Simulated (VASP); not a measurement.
# Li27O14 (a cell with a defect) in VASP: notebook

Runs on Li27O14 (a cell with a defect). Level: HSE06. Tasks: electric field gradients.

All numbers are computed with VASP 6.6.1; they aren't measurements. Logs are shortened: lines on timing, memory, paths and dates and some standing lists are left out, and cuts for length are marked.

## 1. The cell of the first run

The cell holds a defect, 82 atoms: a = 9.712 Å, b = 9.712 Å, c = 9.712 Å, α = 60.00°, β = 60.00°, γ = 60.00°.

## 2. Electric field gradients, HSE06, collinear spin

File POSCAR:

```
Li27O14
1.0
    0.0000000000      6.8671892579      6.8671892579
    6.8671892579      0.0000000000      6.8671892579
    6.8671892579      6.8671892579      0.0000000000
Li O
54 28
Direct
    0.2500612159      0.2505711502      0.2497278447
    0.0808409834      0.0863536339      0.0850574808
    0.2479103298      0.2495110624      0.5846337739
    0.0807603294      0.0864990085      0.4144557369
    0.2500807973      0.2505495662      0.9163184570
    0.0801264747      0.0764541726      0.7548469994
    0.2528943440      0.5813440375      0.2516597697
    0.0856591621      0.4183056455      0.0814276731
    0.2526834898      0.5815310283      0.5809585663
    0.0835635951      0.4172923023      0.4162764139
    0.2535379533      0.5912572775      0.9110083720
    0.0835349303      0.4172568979      0.7497418738
    0.2496975387      0.9168735409      0.2500836352
    0.0888412769      0.7556471622      0.0759149843
    0.2450945376      0.9118883426      0.5900533320
    0.0838168922      0.7510211130      0.4160004773
    0.2445597244      0.9116573914      0.9196728357
    0.0889989648      0.7562440097      0.7464168388
    0.5827850692      0.2499440360      0.2510460130
    0.4168387427      0.0839463639      0.0830380619
    0.5826854418      0.2497020442      0.5832540911
    0.4153501795      0.0824847474      0.4173244371
    0.5838294709      0.2509587756      0.9159147085
    0.4151423147      0.0822782644      0.7518680892
    0.5848728149      0.5839701760      0.2488048854
    0.4189632803      0.4152719561      0.0856033211
    0.5854533494      0.5817691708      0.5804377375
    0.4166674482      0.4158894754      0.4172451663
    0.5853679854      0.5818235965      0.9190427193
    0.4189223330      0.4153467118      0.7469978657
    0.5834432086      0.9171718150      0.2497453954
    0.4192144668      0.7480206508      0.0851202599
    0.5824041444      0.9149975315      0.5846308665
    0.4194357102      0.7477777759      0.4143608252
    0.5834621787      0.9172002375      0.9162931198
    0.4093121252      0.7471646605      0.7550956349
    0.9169707049      0.2518575424      0.2488847856
    0.7481040215      0.0861047935      0.0856296879
    0.9146260982      0.2526150252      0.5804423647
    0.7487890072      0.0837602749      0.4171846918
    0.9147146247      0.2524566240      0.9189218389
    0.7482775252      0.0859945391      0.7470998341
    0.9182427100      0.5853670308      0.2487302513
    0.7510495302      0.4180172425      0.0827780492
    0.9167673721      0.5838396940      0.5830350615
    0.7508096594      0.4179106885      0.4149961259
    0.9184591337      0.5855753394      0.9141397515
    0.7496997119      0.4169086130      0.7501465684
    0.9142617421      0.9199387987      0.2515792367
    0.7511886747      0.7528114048      0.0814189313
    0.9143824617      0.9198760559      0.5809580469
    0.7501667463      0.7506573711      0.4163107256
    0.9243277722      0.9206252797      0.9111756944
    0.7501555293      0.7506730191      0.7497126759
   -0.0175325168      0.0181319623      0.0172652016
   -0.0004407274      0.0011630313      0.3330149243
   -0.0173992473      0.0182553414      0.6487572381
    0.0007417654      0.3373740333     -0.0009310139
    0.0007271651      0.3373507670      0.3295658418
   -0.0008577762      0.3348293097      0.6663878225
   -0.0047921893      0.6622537467      0.0047914789
    0.0001961338      0.6672951027      0.3339010831
    0.0002173161      0.6673617861      0.6653895346
    0.3333662594      0.0004880585      0.0006447741
    0.3334222149      0.0005193354      0.3321421397
    0.3384301526      0.0055614880      0.6612358447
    0.3344528006      0.3330333339     -0.0003775526
    0.3328957802      0.3304785977      0.3364732301
    0.3328684500      0.3304489794      0.6669619200
    0.3510041644      0.6496167332      0.0173082687
    0.3340593184      0.6666587159      0.3330259115
    0.3511176119      0.6497070487      0.6487391828
    0.6658877806      0.0015756232     -0.0003424045
    0.6633631149     -0.0000067800      0.3364790640
    0.6633473396     -0.0000284651      0.6669693123
    0.6668129382      0.3339433945      0.0002607065
    0.6668167424      0.3338993119      0.3330225504
    0.6667782943      0.3339013819      0.6657889011
    0.6702772180      0.6678467557     -0.0009163087
    0.6702560945      0.6678170445      0.3295558998
    0.6676836679      0.6662622257      0.6664132413
    0.1668163369      0.8338853285      0.8330277783
```

File INCAR.step1:

```
PREC = Accurate ; ENCUT = 520
ISMEAR = -1 ; SIGMA = 0.01
LREAL = Auto ; LASPH = True
NELM = 150 ; ALGO = Normal
ISIF = 2 ; LWAVE = True
LCHARG = False ; ISPIN = 2
MAGMOM = 0 0 0 0 0 0 0 0 0 0 0 0 0 0 0 0 0 0 0 0 0 0 0 0 0 0 0 0 0 0 0 0 0 0 0 0 0 0 0 0 0 0 0 0 0 0 0 0 0 0 0 0 0 0 0 0 0 0 0 0 0.17 0 0 0 0 0.17 0 0 0 0 0 0 0 0 0 0 0 0 0 0 0 0.66 ; LORBIT = 11
NUPDOWN = 1.0 ; GGA = PE
EDIFF = 1E-5 ; NELECT = 331.0
NBANDS = 216 ; LUSENCCL = False
```

File INCAR.step2:

```
PREC = Accurate ; ENCUT = 520
EDIFF = 1E-8 ; ISMEAR = -1
SIGMA = 0.01 ; LREAL = Auto
LASPH = True ; NELM = 150
ALGO = Normal ; ISIF = 2
LWAVE = False ; LCHARG = False
ISPIN = 2 ; MAGMOM = 0 0 0 0 0 0 0 0 0 0 0 0 0 0 0 0 0 0 0 0 0 0 0 0 0 0 0 0 0 0 0 0 0 0 0 0 0 0 0 0 0 0 0 0 0 0 0 0 0 0 0 0 0 0 0 0 0 0 0 0 0.17 0 0 0 0 0.17 0 0 0 0 0 0 0 0 0 0 0 0 0 0 0 0.66
LORBIT = 11 ; NUPDOWN = 1.0
GGA = PE ; LHFCALC = True
HFSCREEN = 0.2079 ; PRECFOCK = Fast
LEFG = True ; ISTART = 1
NELECT = 331.0 ; NBANDS = 216
LUSENCCL = False
```

File KPOINTS:

```
Automatic mesh
0
Gamma
  1 1 1
```

Potentials or basis: VASP PAW PBE potentials, release 64 (Li_sv, O).

The run is started by

```sh
$ cat potpaw_PBE.64/Li_sv/POTCAR potpaw_PBE.64/O/POTCAR > POTCAR
$ cp INCAR.step1 INCAR
$ mpirun -np 1 vasp_std > vasp.out
$ cp INCAR.step2 INCAR
$ mpirun -np 1 vasp_std > vasp.out
```

OUTCAR:

```text
PREC = Accurate
   ENCUT = 520
   EDIFF = 1E-8
   ISMEAR = -1
   LREAL = Auto
   LASPH = True
   NELM = 150
   ISIF = 2
   ISPIN = 2
   LORBIT = 11
   NUPDOWN = 1.0
   GGA = PE
   LHFCALC = True
   HFSCREEN = 0.2079
   PRECFOCK = Fast
   ISTART = 1
   NELECT = 331.0

 ion  position               nearest neighbor table
   1  0.250  0.251  0.250-  59 1.98  68 1.98  65 1.98  67 1.98   8 2.28  22 2.29  10 2.29  20 2.29
                             4 2.29  26 2.29
   2  0.081  0.086  0.085-  55 1.87  56 1.97  58 1.99  64 2.00  37 2.26  41 2.28  49 2.29   5 2.29
                            13 2.29  17 2.34
   3  0.248  0.250  0.585-  66 1.94  68 1.97  69 1.97  60 1.97  10 2.28  12 2.29  22 2.30  24 2.30
                            28 2.30   6 2.34
   4  0.081  0.086  0.414-  57 1.87  56 1.97  59 1.99  65 2.00  37 2.26  39 2.28  51 2.29   1 2.29
                            13 2.29  15 2.34
   5  0.250  0.251  0.916-  58 1.98  69 1.98  64 1.98  67 1.98  24 2.28   8 2.29  12 2.29   2 2.29
                            20 2.29  30 2.29
   6  0.080  0.076  0.755-  82 1.92  60 2.05  66 2.05  57 2.09  55 2.10  53 2.14  17 2.26  15 2.26
                            39 2.34  41 2.34   3 2.34
   7  0.253  0.581  0.252-  70 1.87  71 1.97  68 1.99  62 2.00  28 2.26  26 2.28  32 2.29  10 2.29
                            16 2.29  14 2.33
   8  0.086  0.418  0.081-  61 1.94  59 1.97  58 1.97  67 1.97   1 2.28   5 2.29  43 2.30  47 2.30
                            37 2.30  11 2.34
   9  0.253  0.582  0.581-  72 1.87  71 1.97  69 1.99  63 2.00  28 2.26  30 2.28  34 2.29  12 2.29
[... 143 lines left out ...]
  81  0.668  0.666  0.666-  33 1.97  45 1.98  48 1.98  52 1.98  54 1.98  29 2.00  27 2.00  36 2.05

  82  0.167  0.834  0.833-  18 1.92  17 1.92  53 1.92  36 1.92   6 1.92  11 1.92  14 1.93  15 1.93

  LATTYP: Found a face centered cubic cell.
 ALAT       =    13.7343785158

  Lattice vectors:

 A1 = (   0.0000000000,   6.8671892579,   6.8671892579)
 A2 = (   6.8671892579,   0.0000000000,   6.8671892579)
 A3 = (   6.8671892579,   6.8671892579,   0.0000000000)

Analysis of symmetry for initial positions (statically):
=====================================================================
 Subroutine PRICEL returns:
 Original cell was already a primitive cell.

 Routine SETGRP: Setting up the symmetry group for a
 face centered cubic supercell.

 Subroutine GETGRP returns: Found  1 space group operations
 (whereof  1 operations were pure point group operations)
 out of a pool of 48 trial point group operations.

The static configuration has the point symmetry C_1 .

Analysis of symmetry for dynamics (positions and initial velocities):
=====================================================================
 Subroutine PRICEL returns:
 Original cell was already a primitive cell.

 Routine SETGRP: Setting up the symmetry group for a
 face centered cubic supercell.

 Subroutine GETGRP returns: Found  1 space group operations
 (whereof  1 operations were pure point group operations)
 out of a pool of 48 trial point group operations.

The dynamic configuration has the point symmetry C_1 .

[... 649 lines left out ...]

  FORCE on cell =-STRESS in cart. coord.  units (eV):
  Direction    XX          YY          ZZ          XY          YZ          ZX
  --------------------------------------------------------------------------------------
  -------------------------------------------------------------------------------------
  Total       13.8417658     13.8364954      7.2960735     -0.0125375     -0.0194549     -0.0121028
  in kB       34.2401008     34.2270634     18.0481518     -0.0310138     -0.0481253     -0.0299384
  external PRESSURE =      28.8384387 kB  Pullay stress =       0.0000000 kB

 VOLUME and BASIS-vectors are now :
 -----------------------------------------------------------------------------
  energy-cutoff  :      520.00
  volume of cell :      647.69
      direct lattice vectors                 reciprocal lattice vectors
     0.000000000  6.867189258  6.867189258    -0.072809993  0.072809993  0.072809993
     6.867189258  0.000000000  6.867189258     0.072809993 -0.072809993  0.072809993
     6.867189258  6.867189258  0.000000000     0.072809993  0.072809993 -0.072809993

 POSITION                                       TOTAL-FORCE (eV/Angst)
 -----------------------------------------------------------------------------------
      3.43565      3.43215      3.43794         0.001616      0.000653      0.008339
      1.17711      1.13926      1.14816         0.007699      0.007349      0.009412
      5.72823      5.71724      3.41589         0.004314     -0.001291      0.001960
      3.44015      3.40074      1.14860        -0.012736     -0.009694      0.010388
      8.01310      8.00988      3.43792         0.003347      0.002302      0.007716
      5.70870      5.73392      1.07527         0.016588     -0.016643      0.010578
[... 74 lines left out ...]
      9.15173      9.16150      9.16046         0.005288     -0.005848     -0.008475
     11.44701      6.86612      6.87201        -0.001406      0.001658     -0.000908
 -----------------------------------------------------------------------------------
    total drift:                                0.024087     -0.014509      0.039530

  FREE ENERGIE OF THE ION-ELECTRON SYSTEM (eV)
  ---------------------------------------------------
  free  energy   TOTEN  =      -452.7283496296 eV

  energy  without entropy=     -452.7283496296  energy(sigma->0) =     -452.72834963

 Electric field gradients (V/A^2)
---------------------------------------------------------------------
 ion       V_xx      V_yy      V_zz      V_xy      V_xz      V_yz
---------------------------------------------------------------------
   1      -0.026    -0.044     0.070     0.008     0.007     0.029
   2       0.387    -0.174    -0.212    -0.179    -0.060    -0.356
   3      -0.014    -0.013     0.027     0.053     0.091    -0.084
   4      -0.178     0.388    -0.210    -0.180     0.353     0.068
   5      -0.043    -0.026     0.070     0.008    -0.013     0.007
   6      -0.191    -0.203     0.394     0.280    -0.684     0.665
[... 74 lines left out ...]
  81       0.129     0.104    -0.233     0.651    -0.738     0.758
  82    -112.083  -112.075   224.158     0.002    -1.012    -1.380
---------------------------------------------------------------------

 Electric field gradients after diagonalization (V/A^2)
 (convention: |V_zz| > |V_xx| > |V_yy|)
----------------------------------------------------------------------
 ion       V_xx      V_yy      V_zz     asymmetry (V_yy - V_xx)/ V_zz
----------------------------------------------------------------------
   1      -0.052    -0.025     0.077       0.356
   2       0.443     0.136    -0.579       0.529
   3       0.113     0.039    -0.152       0.483
   4       0.443     0.136    -0.579       0.532
   5      -0.048    -0.023     0.072       0.349
   6       1.008     0.082    -1.090       0.849
[... 74 lines left out ...]
  81       0.768     0.685    -1.453       0.058
  82    -112.087  -112.080   224.167       0.000
----------------------------------------------------------------------

           NMR quadrupolar parameters

 Cq : quadrupolar parameter    Cq=e*Q*V_zz/h
 eta: asymmetry parameters     (V_yy - V_xx)/ V_zz
 Q  : nuclear electric quadrupole moment in mb (millibarn)
----------------------------------------------------------------------
 ion       Cq(MHz)       eta       Q (mb)
----------------------------------------------------------------------
   1       0.000       0.356       1.000
   2      -0.001       0.529       1.000
   3      -0.000       0.483       1.000
   4      -0.001       0.532       1.000
   5       0.000       0.349       1.000
   6      -0.003       0.849       1.000
[... 74 lines left out ...]
  81      -0.004       0.058       1.000
  82       0.542       0.000       1.000
----------------------------------------------------------------------

 total charge

# of ion       s       p       d       tot
------------------------------------------
    1        2.035   0.097   0.000   2.132
    2        2.038   0.104   0.000   2.142
    3        2.037   0.100   0.000   2.137
    4        2.038   0.104   0.000   2.142
    5        2.035   0.097   0.000   2.132
    6        2.031   0.087   0.000   2.118
[... 74 lines left out ...]
   81        1.538   3.537   0.000   5.076
   82        1.590   3.458   0.000   5.048
--------------------------------------------------
tot        153.083 104.413   0.000 257.496

 magnetization (x)

# of ion       s       p       d       tot
------------------------------------------
    1       -0.000   0.000   0.000   0.000
    2        0.000  -0.000   0.000   0.000
    3        0.000   0.000   0.000   0.000
    4        0.000  -0.000   0.000   0.000
    5       -0.000   0.000   0.000   0.000
    6       -0.001  -0.001   0.000  -0.002
[... 74 lines left out ...]
   81        0.000   0.000   0.000   0.000
   82        0.009   0.568   0.000   0.577
--------------------------------------------------
tot          0.021   0.847   0.000   0.868
```

It took 9.1 min on 1 × NVIDIA H100 80GB with 1 thread of Intel Xeon Platinum 8481C at 2.70GHz (Sapphire Rapids), shared host; peak memory 1.7 GiB.

What came out:

```yaml
Free_energy: -452.7283 eV
Largest_force: 0.036 eV/Å
Net_moment: 1.00 μB per cell
Site_moments: Li +0.00, -0.00 (each value once); O -0.00, +0.00, +0.15, +0.58 (each value once) μB
Largest_electric_field_gradient_by_atom: Li +0.1, -0.6, -0.2, -1.1, -0.1, -0.3 (each value once); O -24.5, -9.6, -4.7, -4.9, -1.4, +25.4, -1.3, -1.5, -9.7, -9.8, +0.8, +224.2 (each value once) V/Å²
Valence_electrons_inside_the_program's_atomic_spheres: Li 2.13, 2.14, 2.12 (each value once); O 5.10, 5.09, 5.08, 5.06, 5.05 (each value once)
```

Forces on the atoms (eV/Å):
```
Li   0.002  0.001  0.008
Li   0.008  0.007  0.009
Li   0.004 -0.001  0.002
Li  -0.013 -0.010  0.010
Li   0.003  0.002  0.008
Li   0.017 -0.017  0.011
Li   0.012  0.010 -0.011
Li  -0.005  0.002 -0.002
Li  -0.008 -0.007 -0.009
Li   0.002 -0.002  0.000
Li  -0.015  0.016 -0.011
Li   0.000 -0.005  0.002
Li   0.003  0.000  0.000
Li   0.014  0.013 -0.010
Li  -0.012 -0.014  0.008
Li  -0.001 -0.002  0.001
Li   0.023  0.022  0.018
Li  -0.021 -0.022 -0.017
Li   0.001  0.002  0.000
Li  -0.002 -0.004  0.001
Li   0.000  0.000  0.003
Li  -0.008 -0.006 -0.005
Li   0.003  0.002  0.004
Li  -0.001  0.003 -0.003
Li   0.005  0.001  0.001
Li  -0.011  0.006 -0.012
Li  -0.008  0.011  0.013
Li  -0.003  0.000 -0.002
Li  -0.007  0.010  0.013
Li  -0.010  0.006 -0.013
Li   0.004 -0.002  0.008
Li   0.005  0.008  0.008
Li  -0.001  0.005  0.003
Li  -0.011 -0.012  0.010
Li   0.006  0.000  0.007
Li  -0.020  0.018  0.013
Li   0.000  0.004 -0.001
Li   0.006 -0.012 -0.013
Li   0.012 -0.007  0.012
Li  -0.002 -0.002 -0.001
Li   0.011 -0.007  0.012
Li   0.008 -0.011 -0.014
Li   0.006  0.008  0.002
Li  -0.003 -0.004 -0.004
Li   0.005  0.001  0.009
Li   0.000  0.001 -0.003
Li  -0.001 -0.001  0.003
Li   0.000 -0.003 -0.003
Li   0.011  0.011 -0.009
Li   0.002 -0.007 -0.002
Li  -0.007 -0.008 -0.009
Li  -0.001  0.000  0.000
Li   0.018 -0.018 -0.013
Li  -0.003 -0.002  0.000
O   -0.022  0.003 -0.002
O    0.000  0.000 -0.003
O   -0.003  0.022 -0.005
O    0.001  0.000  0.002
O    0.000 -0.002  0.001
O   -0.007  0.005 -0.009
O   -0.005 -0.003 -0.002
O   -0.007 -0.005  0.003
O    0.003  0.005  0.003
O   -0.006 -0.004 -0.007
O    0.005  0.008 -0.006
O    0.002  0.003 -0.002
O    0.006 -0.005  0.004
O    0.000  0.001  0.002
O    0.002  0.001  0.001
O   -0.001 -0.020 -0.001
O   -0.001  0.001 -0.003
O    0.019  0.000 -0.005
O   -0.006  0.007  0.005
O    0.001  0.000  0.001
O    0.000  0.001  0.000
O    0.000  0.002 -0.003
O   -0.001  0.001 -0.002
O   -0.002 -0.001 -0.001
O   -0.001 -0.001  0.002
O   -0.001  0.000  0.001
O    0.005 -0.006 -0.008
O   -0.001  0.002 -0.001
```

Electric field gradients, principal values (V/Å²):
```csv
atom,least,middle,greatest (by size)
1 Li,-0.025,-0.052,0.077
2 Li,0.136,0.443,-0.579
3 Li,0.039,0.113,-0.152
4 Li,0.136,0.443,-0.579
5 Li,-0.023,-0.048,0.072
6 Li,0.082,1.008,-1.090
7 Li,0.131,0.445,-0.575
8 Li,0.036,0.114,-0.150
9 Li,0.138,0.440,-0.578
10 Li,-0.024,-0.053,0.077
11 Li,0.087,1.008,-1.095
12 Li,-0.024,-0.048,0.072
13 Li,0.041,0.048,-0.088
14 Li,0.093,1.001,-1.094
15 Li,0.097,1.000,-1.097
16 Li,0.042,0.047,-0.089
17 Li,0.077,1.011,-1.088
18 Li,0.074,1.011,-1.085
19 Li,0.068,0.182,-0.250
20 Li,0.015,0.036,-0.050
21 Li,0.057,0.191,-0.248
22 Li,0.017,0.109,-0.126
23 Li,0.039,0.061,-0.100
24 Li,0.031,0.122,-0.154
25 Li,0.074,0.178,-0.252
26 Li,0.129,0.446,-0.575
27 Li,0.128,0.446,-0.574
28 Li,0.074,0.179,-0.253
29 Li,0.132,0.445,-0.577
30 Li,0.132,0.448,-0.580
31 Li,-0.025,-0.053,0.078
32 Li,0.135,0.441,-0.576
33 Li,0.041,0.115,-0.155
34 Li,0.128,0.445,-0.573
35 Li,-0.025,-0.048,0.073
36 Li,0.084,1.011,-1.095
37 Li,0.075,0.178,-0.253
38 Li,0.129,0.446,-0.574
39 Li,0.127,0.448,-0.575
40 Li,0.074,0.179,-0.253
41 Li,0.135,0.445,-0.581
42 Li,0.137,0.445,-0.582
43 Li,0.019,0.111,-0.131
44 Li,0.058,0.191,-0.249
45 Li,0.013,0.037,-0.050
46 Li,0.067,0.181,-0.248
47 Li,0.034,0.120,-0.154
48 Li,0.038,0.062,-0.099
49 Li,0.137,0.442,-0.579
50 Li,0.037,0.114,-0.152
51 Li,0.138,0.441,-0.579
52 Li,-0.025,-0.053,0.078
53 Li,0.081,1.009,-1.090
54 Li,-0.023,-0.049,0.071
55 O,11.334,13.131,-24.465
56 O,4.468,5.164,-9.632
57 O,11.335,13.128,-24.463
58 O,1.879,2.823,-4.702
59 O,2.052,2.848,-4.901
60 O,0.648,0.747,-1.395
61 O,-12.667,-12.723,25.390
62 O,0.575,0.728,-1.303
63 O,0.631,0.834,-1.465
64 O,0.633,0.808,-1.440
65 O,0.544,0.757,-1.301
66 O,-12.657,-12.696,25.353
67 O,0.654,0.769,-1.423
68 O,2.050,2.846,-4.896
69 O,1.897,2.823,-4.720
70 O,11.359,13.131,-24.490
71 O,4.571,5.172,-9.743
72 O,11.356,13.130,-24.486
73 O,0.672,0.752,-1.423
74 O,2.048,2.845,-4.893
75 O,1.868,2.819,-4.688
76 O,4.584,5.184,-9.768
77 O,-0.400,-0.434,0.834
78 O,4.584,5.183,-9.768
79 O,1.913,2.817,-4.730
80 O,2.071,2.841,-4.911
81 O,0.685,0.768,-1.453
82 O,-112.080,-112.087,224.167
```

Caveat: the k points lie up to 0.79 Å⁻¹ apart; the cell carries a net charge on a neutralising background, which shifts energy and pressure; the cell is charged against a uniform background, so pressure and absolute levels hang on convention; the cutoff is under 1.25 times the usual one of these potentials, so pressure, stress and relaxed cells hold a basis-set (Pulay) error; without QUAD_EFG the Cq values of the log hold for a quadrupole moment of 1 mb, not for the nuclei; the PAW data sets were made with another functional, which shifts forces and pressure a little; the total moment is fixed, so each spin has its own Fermi level and the state may be an excited one.

(Part 1 of 2 ends here.)
